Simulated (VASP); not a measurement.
Runs of VASP 6.6.1 on Mg3Fe. Symmetry: Pmm2, No. 25, orthorhombic system. The conventional cell has a = 2.933 Å, b = 4.670 Å, c = 5.149 Å, α = 90.00°, β = 90.00°, γ = 90.00°. Fe (site symmetry mm2) is surrounded by 10 Mg at 2.80 to 2.98 Å and 2 Fe at 2.93 Å. Mg (site symmetry mm2) has 10 Mg at 2.80 to 3.13 Å and 2 Fe at 2.80 Å as nearest neighbours. Mg (site symmetry mm2) is surrounded by 8 Mg at 2.80 to 3.13 Å and 4 Fe at 2.88 Å. Mg (site symmetry mm2) is surrounded by 8 Mg at 2.93 Å and 4 Fe at 2.94 to 2.98 Å. The cell comes from a database or a generator and needn't be the stable form of this composition.

```tsv
task	level	spin	U	fixed moment (μB)	cell	k mesh	cutoff (eV)	smearing	other keys	gap on the mesh (eV)	pressure (GPa)	moment (μB)	relaxed volume (Å³/atom)	largest force (eV/Å)
relaxation of cell and atoms	PBE+U	collinear, ferromagnetic start	Fe d U = 6 eV	-	relaxed	7 × 5 × 4	600	fermi-dirac 0.05 eV	-	none	0.0	3.10	(a)	0.01
single point	PBE	collinear, ferromagnetic start	-	-	as given	9 × 6 × 5	520	gaussian 0.1 eV	-	none	3.0	2.31	-	0.17
relaxation of cell and atoms	PBE+U	collinear, ferromagnetic start	Fe d U = 4 eV	-	relaxed	7 × 5 × 4	600	fermi-dirac 0.05 eV	-	none	0.0	3.39	20.48	0.01
relaxation of cell and atoms	PBE+U	collinear, ferromagnetic start	Fe d U = 3 eV	-	relaxed	7 × 5 × 4	600	fermi-dirac 0.05 eV	-	none	0.0	2.95	19.83	0.01
relaxation of cell and atoms	PBE+U	collinear, ferromagnetic start	Fe d U = 2 eV	-	relaxed	7 × 5 × 4	600	fermi-dirac 0.05 eV	-	none	0.0	2.84	19.46	0.01
relaxation of cell and atoms	PBE+U	collinear, ferromagnetic start	Fe d U = 8 eV	-	relaxed	7 × 5 × 4	600	fermi-dirac 0.05 eV	-	none	0.0	3.04	20.54	0.01
density of states	revPBE+D2+U	collinear, ferromagnetic start	Fe d U = 7 eV	-	as given	9 × 6 × 5	450	gaussian 0.05 eV	ENCUT = 450; LMAXMIX = 4	none	10.5	(b)	-	1.31
electron localisation function	PBEsol+D3+U	collinear, random start	Fe d U = 1 eV	0	as given	9 × 6 × 5	500	gaussian 0.05 eV	-	-	-2.9	0.00	-	0.05
relaxation of cell and atoms	PBE+U	collinear, ferromagnetic start	Fe d U = 5 eV	-	relaxed	7 × 5 × 4	600	fermi-dirac 0.05 eV	-	none	0.0	2.99	20.41	0.01
relaxation of cell and atoms	PBE	collinear, ferromagnetic start	-	-	relaxed	7 × 5 × 4	600	fermi-dirac 0.05 eV	-	none	0.0	2.43	18.63	0.01
```

Alike in all rows: potentials or basis VASP PAW PBE potentials, release 64 (Fe, Mg).

**Question.** Estimate the missing entries.

**Answer.** (a) 20.33; (b) 3.47.

Caveats: the U is typed as a test and isn't derived for this compound (some runs); the volume moved by over 15 % at a fixed basis, so the end points are rough (some runs); the PAW data sets were made with another functional, which shifts forces and pressure a little (some runs); atom-pairwise D2, TS and ULG terms overbind metals (some runs); pairwise dispersion overbinds metals, which lowers pressure and volume (some runs); the moment is held away from its start (some runs); the total moment is fixed, so each spin has its own Fermi level (some runs).

A gap of «none» marks a metal or a gap under the smearing width.

Time and hardware: 10 timed runs behind this (inputs of 4 atoms) took 3 to 34 min of wall time each (median 9.4 min), on one MPI rank of Intel Xeon Platinum 8375C (Ice Lake). Of these: PBE single point, 3.2 min; PBE cell relaxation, 8 min; PBE+U cell relaxation (6 runs), 9.2 to 34 min each. Launch command of the longest: `mpirun -np 1 vasp_std > vasp.out`. The times give a sense of scale, and aren't a controlled comparison. The hosts were shared, so the times are rough.
